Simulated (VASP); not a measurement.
# CaPd (Pm-3m) in VASP: single point with PBEsol

Aim: the single point of CaPd with PBEsol.

Everything below comes from runs of VASP 6.6.1. Logs are shortened: lines on timing, memory, paths and dates and some standing lists are left out, and cuts for length are marked.

**1. The cell of the first run**

The structure is cubic, space group Pm-3m (No. 221). The conventional cell has a = 3.434 Å, b = 3.434 Å, c = 3.434 Å, α = 90.00°, β = 90.00°, γ = 90.00°. Ca (site symmetry m-3m) has 8 Pd at 2.97 Å and 6 Ca at 3.43 Å within 3.9 Å. Within 3.9 Å of Pd (site symmetry m-3m) lie 8 Ca at 2.97 Å and 6 Pd at 3.43 Å.

**2. Single point, PBEsol, non-collinear spin, zero start, spin-orbit coupling**

File INCAR:

```
PREC     = Accurate       # precision mode
ENCUT    = 520            # plane-wave cutoff, eV
EDIFF    = 1E-6           # SCF threshold, eV
ISMEAR   = -1             # smearing method
SIGMA    = 0.05           # smearing width, eV
LREAL    = False          # projectors in reciprocal space
LASPH    = True           # aspherical terms in the spheres
NELM     = 150            # most SCF steps
ALGO     = Normal         # electronic algorithm
ISIF     = 2              # what is computed and relaxed
LWAVE    = False          # write WAVECAR
LCHARG   = False          # write CHGCAR
MAGMOM   = 0 0 0 0 0 0    # initial moments
LORBIT   = 11             # projections on sites
LSORBIT  = True           # spin-orbit coupling
GGA_COMPAT= False        
LORBMOM  = True         
LMAXMIX  = 4              # l up to which the mixer works
GGA      = PS             # functional
NBANDS   = 32             # bands
```

File KPOINTS:

```
regular mesh
0
Gamma
  6 6 6
```

File POSCAR:

```
CaPd
1.0
    3.4341208000      0.0000000000      0.0000000000
    0.0000000000      3.4341208000      0.0000000000
    0.0000000000      0.0000000000      3.4341208000
Ca Pd
1 1
Direct
    0.0000000000      0.0000000000      0.0000000000
    0.5000000000      0.5000000000      0.5000000000
```

Potentials or basis: VASP PAW PBE potentials, release 64 (Ca_sv, Pd).

Launch:

```console
$ cat potpaw_PBE.64/Ca_sv/POTCAR potpaw_PBE.64/Pd/POTCAR > POTCAR
$ mpirun -np 1 vasp_ncl > vasp.out
```

OUTCAR:

```text
PREC = Accurate
   ENCUT = 520
   EDIFF = 1E-6
   ISMEAR = -1
   LREAL = False
   LASPH = True
   NELM = 150
   ISIF = 2
   LORBIT = 11
   LSORBIT = True
   GGA = PS

 ion  position               nearest neighbor table
   1  0.000  0.000  0.000-   2 2.97   2 2.97   2 2.97   2 2.97   2 2.97   2 2.97   2 2.97   2 2.97

   2  0.500  0.500  0.500-   1 2.97   1 2.97   1 2.97   1 2.97   1 2.97   1 2.97   1 2.97   1 2.97

  LATTYP: Found a simple cubic cell.
 ALAT       =     3.4341208000

  Lattice vectors:

 A1 = (   3.4341208000,   0.0000000000,   0.0000000000)
 A2 = (   0.0000000000,   3.4341208000,   0.0000000000)
 A3 = (   0.0000000000,   0.0000000000,   3.4341208000)

Analysis of symmetry for initial positions (statically):
=====================================================================
 Subroutine PRICEL returns:
 Original cell was already a primitive cell.

 Routine SETGRP: Setting up the symmetry group for a
 simple cubic supercell.

 Subroutine GETGRP returns: Found 48 space group operations
 (whereof 48 operations were pure point group operations)
 out of a pool of 48 trial point group operations.

The static configuration has the point symmetry O_h .

Analysis of symmetry for dynamics (positions and initial velocities):
=====================================================================
 Subroutine PRICEL returns:
 Original cell was already a primitive cell.

 Routine SETGRP: Setting up the symmetry group for a
 simple cubic supercell.

 Subroutine GETGRP returns: Found 48 space group operations
 (whereof 48 operations were pure point group operations)
 out of a pool of 48 trial point group operations.

The dynamic configuration has the point symmetry O_h .

Analysis of structural, dynamic, and magnetic symmetry:
=====================================================================
 Subroutine PRICEL returns:
 Original cell was already a primitive cell.

 Routine SETGRP: Setting up the symmetry group for a
 simple cubic supercell.

 Subroutine GETGRP returns: Found 48 space group operations
 (whereof 48 operations were pure point group operations)
 out of a pool of 48 trial point group operations.

The overall configuration has the point symmetry O_h .

 Subroutine INISYM returns: Found 48 space group operations
 (whereof 48 operations are pure point group operations),
 and found     1 'primitive' translations

----------------------------------------------------------------------------------------

                                     Primitive cell

  volume of cell :      40.4992

  direct lattice vectors                    reciprocal lattice vectors
     3.434120800  0.000000000  0.000000000     0.291195348  0.000000000  0.000000000
     0.000000000  3.434120800  0.000000000     0.000000000  0.291195348  0.000000000
     0.000000000  0.000000000  3.434120800     0.000000000  0.000000000  0.291195348

  length of vectors
     3.434120800  3.434120800  3.434120800     0.291195348  0.291195348  0.291195348

  position of ions in fractional coordinates (direct lattice)
     0.000000000  0.000000000  0.000000000
     0.500000000  0.500000000  0.500000000

  ion indices of the primitive-cell ions
   primitive index   ion index
                 1           1
                 2           2

----------------------------------------------------------------------------------------

 KPOINTS: regular mesh

Automatic generation of k-mesh.
 Grid dimensions read from file:
 generate k-points for:    6    6    6

 Generating k-lattice:

  Cartesian coordinates                     Fractional coordinates (reciprocal lattice)
     0.048532558  0.000000000  0.000000000     0.166666667  0.000000000  0.000000000
     0.000000000  0.048532558  0.000000000     0.000000000  0.166666667  0.000000000
     0.000000000  0.000000000  0.048532558     0.000000000  0.000000000  0.166666667

  Length of vectors
     0.048532558  0.048532558  0.048532558

  Shift w.r.t. Gamma in fractional coordinates (k-lattice)
     0.000000000  0.000000000  0.000000000

 Subroutine IBZKPT returns following result:
 ===========================================

 Found     20 irreducible k-points:

 Following reciprocal coordinates:
[... 51 lines left out ...]
   NUPDOWN=      -1.0000    fix difference up-down
   EMIN   =  10.00;   EMAX   =-10.00  energy-range for DOS
   EFERMI =   0.00;   METHOD = LEGACY
   ISMEAR =    -1;   SIGMA  =   0.05  broadening in eV -4-tet -1-fermi 0-gaus
   EFERMI_NEDOS =   21; number of points for ismear=-14 and -15
   IALGO  =     38    algorithm
   IMIX   =      4    mixing-type and parameters
     AMIX     =   0.40;   BMIX     =  1.00
     AMIX_MAG =   1.60;   BMIX_MAG =  1.00
  volume/ion in A,a.u.               =      20.25       136.65
  Fermi-wavevector in a.u.,A,eV,Ry     =   1.294005  2.445315 22.782258  1.674449
  Thomas-Fermi vector in A             =   2.425615
   LORBIT       =     11    0 simple, 1 ext, 2 COOP (PROOUT), +10 PAW based schemes
   GGA     = PS    functional components
   LHFCALC =     F    Hartree Fock is set to
   AEXX    =    0.0000 exact exchange contribution
   IVDW    =     0    specifies the selected vdW correction
   LEPSILON=     F    determine dielectric tensor
   LRPA    =     F    only Hartree local field effects (RPA)
  energy-cutoff  :      520.00
  volume of cell :       40.50
 maximum number of plane-waves:      2216
 NGX is ok and might be reduce to    28
   NGX = 13   NGY = 13   NGZ = 13

 number of electron      20.0000004 magnetization      -0.0000000     -0.0000000     -0.0000000

 number of electron      20.0000004 magnetization       0.0000000      0.0000000      0.0000000

 number of electron      20.0000004 magnetization      -0.0000000      0.0000000     -0.0000000

 number of electron      20.0000004 magnetization       0.0000000     -0.0000000      0.0000000

 Free energy of the ion-electron system (eV)
  ---------------------------------------------------
  ext. energy  EPLUGINS =         0.00000000
  ---------------------------------------------------
  free energy    TOTEN  =        -9.30269907 eV

  energy without entropy =       -9.28868195  energy(sigma->0) =       -9.29569051

 E-fermi :   5.6296     XC(G=0): -10.9759

 val. band max:        5.5686869464   @ k =   0.5000   0.3333   0.0000
 cond. band min:       6.0026694142   @ k =   0.5000   0.5000   0.5000
 fundamental gap:      0.4339824678
 Fermi energy:         5.6295939665

 k-point     1 :       0.0000    0.0000    0.0000
  band No.  band energies     occupation
      1     -34.3129      1.00000
      2     -34.3129      1.00000
      3     -15.5733      1.00000
      4     -15.5733      1.00000
      5     -15.1969      1.00000
      6     -15.1969      1.00000
[... 689 lines left out ...]
     31      14.1408      0.00000
     32      14.1452      0.00000

------------------------ aborting loop because EDIFF is reached ----------------------------------------

  FORCE on cell =-STRESS in cart. coord.  units (eV):
  Direction    XX          YY          ZZ          XY          YZ          ZX
  --------------------------------------------------------------------------------------
  -------------------------------------------------------------------------------------
  Total        0.6775957      0.6775957      0.6775957      0.0000000      0.0000000     -0.0000000
  in kB       26.8061531     26.8061531     26.8061531      0.0000000      0.0000000     -0.0000000
  external PRESSURE =      26.8061531 kB  Pullay stress =       0.0000000 kB

 VOLUME and BASIS-vectors are now :
 -----------------------------------------------------------------------------
  energy-cutoff  :      520.00
  volume of cell :       40.50
      direct lattice vectors                 reciprocal lattice vectors
     3.434120800  0.000000000  0.000000000     0.291195348  0.000000000  0.000000000
     0.000000000  3.434120800  0.000000000     0.000000000  0.291195348  0.000000000
     0.000000000  0.000000000  3.434120800     0.000000000  0.000000000  0.291195348

 POSITION                                       TOTAL-FORCE (eV/Angst)
 -----------------------------------------------------------------------------------
      0.00000      0.00000      0.00000         0.000000      0.000000      0.000000
      1.71706      1.71706      1.71706         0.000000      0.000000      0.000000
 -----------------------------------------------------------------------------------
    total drift:                                0.000000      0.000000      0.000000

  FREE ENERGIE OF THE ION-ELECTRON SYSTEM (eV)
  ---------------------------------------------------
  free  energy   TOTEN  =        -9.3026990684 eV

  energy  without entropy=       -9.2886819451  energy(sigma->0) =       -9.29569051

 orbital moment (x)

 # of ion     p       d       tot
 ----------------------------------------
  1         0.000   0.000   0.000
  2        -0.000  -0.000  -0.000
 ----------------------------------------
           -0.000  -0.000  -0.000

 orbital moment (y)

 # of ion     p       d       tot
 ----------------------------------------
  1         0.000   0.000   0.000
  2         0.000  -0.000  -0.000
 ----------------------------------------
            0.000  -0.000  -0.000

 orbital moment (z)

 # of ion     p       d       tot
 ----------------------------------------
  1         0.000  -0.000  -0.000
  2        -0.000   0.000  -0.000
 ----------------------------------------
           -0.000  -0.000  -0.000

 Spin-Orbit-Coupling matrix elements

 Ion:    1  E_soc:     -0.0062863
 l=   1
     0.0000000    -0.0010371    -0.0010371
    -0.0010371     0.0000000    -0.0010371
    -0.0010371    -0.0010371     0.0000000
 l=   2
     0.0000000    -0.0000031     0.0000000    -0.0000031    -0.0000076
    -0.0000031     0.0000000    -0.0000057    -0.0000031    -0.0000019
     0.0000000    -0.0000057     0.0000000    -0.0000057     0.0000000
    -0.0000031    -0.0000031    -0.0000057     0.0000000    -0.0000019
    -0.0000076    -0.0000019     0.0000000    -0.0000019     0.0000000
 l=   3
     0.0000000     0.0000000     0.0000000     0.0000000     0.0000000     0.0000000     0.0000000
     0.0000000     0.0000000     0.0000000     0.0000000     0.0000000     0.0000000     0.0000000
     0.0000000     0.0000000     0.0000000     0.0000000     0.0000000     0.0000000     0.0000000
     0.0000000     0.0000000     0.0000000     0.0000000     0.0000000     0.0000000     0.0000000
     0.0000000     0.0000000     0.0000000     0.0000000     0.0000000     0.0000000     0.0000000
     0.0000000     0.0000000     0.0000000     0.0000000     0.0000000     0.0000000     0.0000000
     0.0000000     0.0000000     0.0000000     0.0000000     0.0000000     0.0000000     0.0000000

 Ion:    2  E_soc:     -0.0565473
 l=   1
     0.0000000    -0.0012734    -0.0012734
    -0.0012734     0.0000000    -0.0012734
    -0.0012734    -0.0012734     0.0000000
 l=   2
     0.0000000    -0.0013215     0.0000000    -0.0013215    -0.0068296
    -0.0013215     0.0000000    -0.0051222    -0.0013215    -0.0017074
     0.0000000    -0.0051222     0.0000000    -0.0051222     0.0000000
    -0.0013215    -0.0013215    -0.0051222     0.0000000    -0.0017074
    -0.0068296    -0.0017074     0.0000000    -0.0017074     0.0000000
 l=   3
     0.0000000     0.0000000     0.0000000     0.0000000     0.0000000     0.0000000     0.0000000
     0.0000000     0.0000000     0.0000000     0.0000000     0.0000000     0.0000000     0.0000000
     0.0000000     0.0000000     0.0000000     0.0000000     0.0000000     0.0000000     0.0000000
     0.0000000     0.0000000     0.0000000     0.0000000     0.0000000     0.0000000     0.0000000
     0.0000000     0.0000000     0.0000000     0.0000000     0.0000000     0.0000000     0.0000000
     0.0000000     0.0000000     0.0000000     0.0000000     0.0000000     0.0000000     0.0000000
     0.0000000     0.0000000     0.0000000     0.0000000     0.0000000     0.0000000     0.0000000

 total charge

# of ion       s       p       d       tot
------------------------------------------
    1        2.081   5.855   0.284   8.219
    2        0.582   0.209   8.620   9.411
--------------------------------------------------
tot          2.663   6.064   8.904  17.631

 magnetization (x)

# of ion       s       p       d       tot
------------------------------------------
    1        0.000  -0.000  -0.000   0.000
    2        0.000  -0.000   0.000   0.000
--------------------------------------------------
tot          0.000  -0.000   0.000   0.000

 magnetization (y)

# of ion       s       p       d       tot
------------------------------------------
    1        0.000   0.000   0.000   0.000
    2        0.000   0.000  -0.000   0.000
--------------------------------------------------
tot          0.000   0.000  -0.000   0.000

 magnetization (z)

# of ion       s       p       d       tot
------------------------------------------
    1        0.000   0.000   0.000   0.000
    2        0.000  -0.000   0.000   0.000
--------------------------------------------------
tot          0.000  -0.000   0.000   0.000
```

Run time: 30 s. Hardware: 1 thread of Intel Xeon 6975P-C (Granite Rapids), shared host; peak memory 0.26 GiB.

What came out:

```yaml
Free_energy: -9.3027 eV
Pressure: 2.7 GPa
Net_moment: 0.00 μB per cell
Valence_electrons_inside_the_program's_atomic_spheres: Ca 8.22; Pd 9.41
```

Moments on the atoms (μB; x, y, z):
```
Ca  0.00 0.00 0.00
Pd  0.00 0.00 0.00
```

Caveat: the PAW data sets were made with another functional, which shifts forces and pressure a little.
